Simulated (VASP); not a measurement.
# YCl (R-3m) in VASP: single point with PBEsol

Aim: the single point of YCl with PBEsol.

Program: VASP 6.6.1. These are calculated values, not measurements. Logs are shortened: lines on timing, memory, paths and dates and some standing lists are left out, and cuts for length are marked.

### Step 1. The cell of the first run

It takes space group R-3m (No. 166, trigonal). Conventional cell: a = 3.688 Å, b = 3.688 Å, c = 28.886 Å, α = 90.00°, β = 90.00°, γ = 120.00°. Within 3.7 Å of Y (site symmetry 3m) lie 3 Cl at 2.74 Å and 9 Y at 3.53 to 3.69 Å. Cl (site symmetry 3m) has 3 Y at 2.74 Å and 6 Cl at 3.69 Å within 3.7 Å.

### Step 2. Single point, PBEsol

The input, INCAR:

```
ALGO = Normal ; EDIFF = 1E-6
ENCUT = 520 ; GGA = PS
ISIF = 2 ; ISMEAR = -1
LASPH = T ; LCHARG = T
LELF = T ; LREAL = F
LVHAR = T ; LWAVE = F
NBANDS = 26 ; NELM = 100
PREC = Accurate ; SIGMA = 0.1
```

The input, KPOINTS:

```
k-points
0
Gamma
  10 10 10
```

The input, POSCAR:

```
YCl
1.0
    1.8440275284      1.0646497899      9.6286641885
   -1.8440275284      1.0646497899      9.6286641885
    0.0000000000     -2.1292995798      9.6286641885
Y Cl
2 2
Direct
    0.2153152084      0.2153152084      0.2153152084
    0.7846847916      0.7846847916      0.7846847916
    0.3916498891      0.3916498891      0.3916498891
    0.6083501109      0.6083501109      0.6083501109
```

Potentials or basis: VASP PAW PBE potentials, release 64 (Y_sv, Cl).

Started as:

```console
cat potpaw_PBE.64/Y_sv/POTCAR potpaw_PBE.64/Cl/POTCAR > POTCAR
mpirun -np 1 vasp_std > vasp.out
```

OUTCAR:

```text
EDIFF = 1E-6
   ENCUT = 520
   GGA = PS
   ISIF = 2
   ISMEAR = -1
   LASPH = T
   LREAL = F
   NELM = 100
   PREC = Accurate

 ion  position               nearest neighbor table
   1  0.215  0.215  0.215-   4 2.74   4 2.74   4 2.74   2 3.53   2 3.53   2 3.53
   2  0.785  0.785  0.785-   3 2.74   3 2.74   3 2.74   1 3.53   1 3.53   1 3.53
   3  0.392  0.392  0.392-   2 2.74   2 2.74   2 2.74
   4  0.608  0.608  0.608-   1 2.74   1 2.74   1 2.74

  LATTYP: Found a trigonal (rhomboedric) cell.
 ALAT       =     9.8612925499
 COS(alpha) =     0.9300645925

  Lattice vectors:

 A1 = (   1.8440275284,   1.0646497899,   9.6286641885)
 A2 = (  -1.8440275284,   1.0646497899,   9.6286641885)
 A3 = (   0.0000000000,  -2.1292995798,   9.6286641885)

Analysis of symmetry for initial positions (statically):
=====================================================================
 Subroutine PRICEL returns:
 Original cell was already a primitive cell.

 Routine SETGRP: Setting up the symmetry group for a
 trigonal (rhombohedral) supercell.

 Subroutine GETGRP returns: Found 12 space group operations
 (whereof 12 operations were pure point group operations)
 out of a pool of 12 trial point group operations.

The static configuration has the point symmetry D_3d.

Analysis of symmetry for dynamics (positions and initial velocities):
=====================================================================
 Subroutine PRICEL returns:
 Original cell was already a primitive cell.

 Routine SETGRP: Setting up the symmetry group for a
 trigonal (rhombohedral) supercell.

 Subroutine GETGRP returns: Found 12 space group operations
 (whereof 12 operations were pure point group operations)
 out of a pool of 12 trial point group operations.

The dynamic configuration has the point symmetry D_3d.

 Subroutine INISYM returns: Found 12 space group operations
 (whereof 12 operations are pure point group operations),
 and found     1 'primitive' translations

----------------------------------------------------------------------------------------

                                     Primitive cell

  volume of cell :     113.4205

  direct lattice vectors                    reciprocal lattice vectors
     1.844027528  1.064649790  9.628664189     0.271145627  0.156546001  0.034618855
    -1.844027528  1.064649790  9.628664189    -0.271145627  0.156546001  0.034618855
     0.000000000 -2.129299580  9.628664189     0.000000000 -0.313092001  0.034618855

  length of vectors
     9.861292550  9.861292550  9.861292550     0.315000105  0.315000105  0.315000105

  position of ions in fractional coordinates (direct lattice)
     0.215315208  0.215315208  0.215315208
     0.784684792  0.784684792  0.784684792
     0.391649889  0.391649889  0.391649889
     0.608350111  0.608350111  0.608350111

  ion indices of the primitive-cell ions
   primitive index   ion index
                 1           1
                 2           2
                 3           3
                 4           4

----------------------------------------------------------------------------------------

 KPOINTS: k-points

Automatic generation of k-mesh.
 Grid dimensions read from file:
 generate k-points for:   10   10   10

 Generating k-lattice:

  Cartesian coordinates                     Fractional coordinates (reciprocal lattice)
     0.027114563  0.015654600  0.003461886     0.100000000  0.000000000  0.000000000
    -0.027114563  0.015654600  0.003461886     0.000000000  0.100000000  0.000000000
     0.000000000 -0.031309200  0.003461886     0.000000000  0.000000000  0.100000000

  Length of vectors
     0.031500011  0.031500011  0.031500011

  Shift w.r.t. Gamma in fractional coordinates (k-lattice)
     0.000000000  0.000000000  0.000000000

 Subroutine IBZKPT returns following result:
 ===========================================

 Found    116 irreducible k-points:

 Following reciprocal coordinates:
            Coordinates               Weight
  0.000000  0.000000  0.000000      1.000000
  0.100000 -0.000000  0.000000      6.000000
  0.200000 -0.000000  0.000000      6.000000
  0.300000 -0.000000  0.000000      6.000000
  0.400000  0.000000  0.000000      6.000000
  0.500000  0.000000  0.000000      3.000000
[... 16 lines left out ...]
  0.300000  0.300000  0.000000      6.000000
  0.400000  0.300000  0.000000     12.000000
 [... further k-points ...]
   k-points           NKPTS =    116   k-points in BZ     NKDIM =    116   number of bands    NBANDS=     26
   number of dos      NEDOS =    301   number of ions     NIONS =      4
   total plane-waves  NPLWV = 512000
   dimension x,y,z NGX =    80 NGY =   80 NGZ =   80
   dimension x,y,z NGXF=   160 NGYF=  160 NGZF=  160
   ions per type =               2   2
   NGX,Y,Z   is equivalent  to a cutoff of  13.49, 13.49, 13.49 a.u.
   NGXF,Y,Z  is equivalent  to a cutoff of  26.97, 26.97, 26.97 a.u.
 SYSTEM =  unknown system
   PREC   = accura    normal or accurate (medium, high low for compatibility)
   ISTART =      0    job   : 0-new  1-cont  2-samecut
   ICHARG =      2    charge: 1-file 2-atom 10-const
   ISPIN  =      1    spin polarized calculation?
   LNONCOLLINEAR =      F non collinear calculations
   LSORBIT =      F    spin-orbit coupling
   LASPH  =      T    aspherical Exc in radial PAW
   ENCUT  =  520.0 eV  38.22 Ry    6.18 a.u.  18.34 18.34 18.34*2*pi/ulx,y,z
   NELM   =    100;   NELMIN=  2; NELMDL= -5     # of ELM steps
   EDIFF  = 0.1E-05   stopping-criterion for ELM
   LREAL  =      F    real-space projection
   EDIFFG = 0.1E-04   stopping-criterion for IOM
   NSW    =      0    number of steps for IOM
   IBRION =     -1    ionic relax: 0-MD 1-quasi-New 2-CG
   NFREE  =      0    steps in history (QN), initial steepest desc. (CG)
   ISIF   =      2    stress and relaxation
   ISYM   =      2    0-nonsym 1-usesym 2-fastsym
   POTIM  = 0.5000    time-step for ionic-motion
   TEBEG  =    0.0;   TEEND  =   0.0 temperature during run
   PSTRESS=    0.0 pullay stress
   NELECT =      36.0000    total number of electrons
   NUPDOWN=      -1.0000    fix difference up-down
   EMIN   =  10.00;   EMAX   =-10.00  energy-range for DOS
   EFERMI =   0.00;   METHOD = LEGACY
   ISMEAR =    -1;   SIGMA  =   0.10  broadening in eV -4-tet -1-fermi 0-gaus
   EFERMI_NEDOS =   21; number of points for ismear=-14 and -15
   IALGO  =     38    algorithm
   IMIX   =      4    mixing-type and parameters
     AMIX     =   0.40;   BMIX     =  1.00
     AMIX_MAG =   1.60;   BMIX_MAG =  1.00
  volume/ion in A,a.u.               =      28.36       191.35
  Fermi-wavevector in a.u.,A,eV,Ry     =   1.116722  2.110299 16.967399  1.247069
  Thomas-Fermi vector in A             =   2.253339
   LORBIT       =      0    0 simple, 1 ext, 2 COOP (PROOUT), +10 PAW based schemes
   GGA     = PS    functional components
   LHFCALC =     F    Hartree Fock is set to
   AEXX    =    0.0000 exact exchange contribution
   IVDW    =     0    specifies the selected vdW correction
   LEPSILON=     F    determine dielectric tensor
   LRPA    =     F    only Hartree local field effects (RPA)
 non-spin polarized calculation
  energy-cutoff  :      520.00
  volume of cell :      113.42
 maximum number of plane-waves:      3078
 NGX is ok and might be reduce to    80
   NGX = 37   NGY = 37   NGZ = 37

 number of electron      36.0000001 magnetization

 Free energy of the ion-electron system (eV)
  ---------------------------------------------------
  ext. energy  EPLUGINS =         0.00000000
  ---------------------------------------------------
  free energy    TOTEN  =       -23.66063654 eV

  energy without entropy =      -23.47989113  energy(sigma->0) =      -23.57026384

 E-fermi :   3.0659     XC(G=0):  -9.0154

 val. band max:        3.0649847456   @ k =   0.5000   0.1000  -0.0000
 cond. band min:       3.0671842862   @ k =   0.5000   0.4000  -0.0000
 fundamental gap:      0.0021995406
 Fermi energy:         3.0659354235

 k-point     1 :       0.0000    0.0000    0.0000
  band No.  band energies     occupation
      1     -39.6430      2.00000
      2     -39.6046      2.00000
      3     -19.8806      2.00000
      4     -19.5901      2.00000
      5     -19.5116      2.00000
      6     -19.5116      2.00000
[... 18 lines left out ...]
     25       6.0786      0.00000
     26       6.4125      0.00000

 k-point     2 :       0.1000   -0.0000    0.0000
  band No.  band energies     occupation
      1     -39.6390      2.00000
      2     -39.6023      2.00000
      3     -19.8644      2.00000
      4     -19.6212      2.00000
      5     -19.5217      2.00000
      6     -19.5179      2.00000
[... 18 lines left out ...]
     25       6.1924      0.00000
     26       6.5556      0.00000

 k-point     3 :       0.2000   -0.0000    0.0000
  band No.  band energies     occupation
      1     -39.6285      2.00000
      2     -39.5966      2.00000
      3     -19.8227      2.00000
      4     -19.7058      2.00000
      5     -19.6124      2.00000
      6     -19.5475      2.00000
[... 18 lines left out ...]
     25       6.4939      0.00000
     26       6.6954      0.00000

 k-point     4 :       0.3000   -0.0000    0.0000
  band No.  band energies     occupation
      1     -39.6149      2.00000
      2     -39.5901      2.00000
      3     -19.8221      2.00000
      4     -19.7873      2.00000
      5     -19.7023      2.00000
      6     -19.5784      2.00000
[... 18 lines left out ...]
     25       6.9698      0.00000
     26       7.2485      0.00000

 k-point     5 :       0.4000    0.0000    0.0000
  band No.  band energies     occupation
      1     -39.6028      2.00000
      2     -39.5859      2.00000
      3     -19.8987      2.00000
      4     -19.8690      2.00000
      5     -19.6623      2.00000
      6     -19.6028      2.00000
[... 18 lines left out ...]
     25       7.5577      0.00000
     26       7.7471      0.00000

 k-point     6 :       0.5000    0.0000    0.0000
  band No.  band energies     occupation
      1     -39.5975      2.00000
      2     -39.5849      2.00000
      3     -19.9277      2.00000
      4     -19.9076      2.00000
      5     -19.6251      2.00000
      6     -19.6120      2.00000
[... 427 lines left out ...]
 k-point    21 :      -0.3000    0.2000    0.0000
  band No.  band energies     occupation
      1     -39.5976      2.00000
      2     -39.5848      2.00000
      3     -19.8627      2.00000
      4     -19.8429      2.00000
      5     -19.7156      2.00000
      6     -19.6335      2.00000
[... 18 lines left out ...]
     25       7.8390      0.00000
     26       8.0149      0.00000

 k-point    22 :      -0.2000    0.2000    0.0000
  band No.  band energies     occupation
      1     -39.6082      2.00000
      2     -39.5875      2.00000
      3     -19.8170      2.00000
      4     -19.8009      2.00000
      5     -19.7302      2.00000
      6     -19.5890      2.00000
[... 18 lines left out ...]
     25       7.6068      0.00000
     26       7.7899      0.00000

 k-point    23 :       0.3000    0.3000    0.0000
  band No.  band energies     occupation
      1     -39.6149      2.00000
      2     -39.5901      2.00000
      3     -19.8223      2.00000
      4     -19.7873      2.00000
      5     -19.7020      2.00000
      6     -19.5784      2.00000
[... 18 lines left out ...]
     25       6.9608      0.00000
     26       7.5992      0.00000

 k-point    24 :       0.4000    0.3000    0.0000
  band No.  band energies     occupation
      1     -39.6067      2.00000
      2     -39.5870      2.00000
      3     -19.8556      2.00000
      4     -19.8252      2.00000
      5     -19.6981      2.00000
      6     -19.6018      2.00000
[... 18 lines left out ...]
     25       7.5617      0.00000
     26       7.7675      0.00000

 [... further k-points ...]

------------------------ aborting loop because EDIFF is reached ----------------------------------------

  FORCE on cell =-STRESS in cart. coord.  units (eV):
  Direction    XX          YY          ZZ          XY          YZ          ZX
  --------------------------------------------------------------------------------------
  -------------------------------------------------------------------------------------
  Total       -0.0523347     -0.0523347      0.0050560     -0.0000000      0.0000000      0.0000000
  in kB       -0.7392802     -0.7392802      0.0714216     -0.0000000      0.0000000      0.0000000
  external PRESSURE =      -0.4690462 kB  Pullay stress =       0.0000000 kB

 VOLUME and BASIS-vectors are now :
 -----------------------------------------------------------------------------
  energy-cutoff  :      520.00
  volume of cell :      113.42
      direct lattice vectors                 reciprocal lattice vectors
     1.844027528  1.064649790  9.628664189     0.271145627  0.156546001  0.034618855
    -1.844027528  1.064649790  9.628664189    -0.271145627  0.156546001  0.034618855
     0.000000000 -2.129299580  9.628664189     0.000000000 -0.313092001  0.034618855

 POSITION                                       TOTAL-FORCE (eV/Angst)
 -----------------------------------------------------------------------------------
      0.00000      0.00000      6.21959         0.000000     -0.000000     -0.010305
      0.00000      0.00000     22.66640         0.000000      0.000000      0.010305
      0.00000      0.00000     11.31320         0.000000     -0.000000     -0.006739
      0.00000      0.00000     17.57280         0.000000     -0.000000      0.006739
 -----------------------------------------------------------------------------------
    total drift:                                0.000000     -0.000000      0.000000

  FREE ENERGIE OF THE ION-ELECTRON SYSTEM (eV)
  ---------------------------------------------------
  free  energy   TOTEN  =       -23.6606365370 eV

  energy  without entropy=      -23.4798911332  energy(sigma->0) =      -23.57026384
```

Run time: 68 min. Hardware: 1 thread of Intel Xeon 8259CL, shared host; peak memory 1.2 GiB.

Results:

```
Free energy            : -23.6606 eV
Pressure               : 0.0 GPa
Largest force          : 0.010 eV/Å
Band gap on the k mesh : zero (bands 18 and 19 overlap by 0.04 eV)
```

Forces on the atoms (eV/Å):
```
Y    0.000  0.000 -0.010
Y    0.000  0.000  0.010
Cl   0.000  0.000 -0.007
Cl   0.000  0.000  0.007
```

Stress tensor (GPa, compression positive):
```
-0.07  0.00  0.00
 0.00 -0.07  0.00
 0.00  0.00  0.01
```

Caveat: the PAW data sets were made with another functional, which shifts forces and pressure a little.
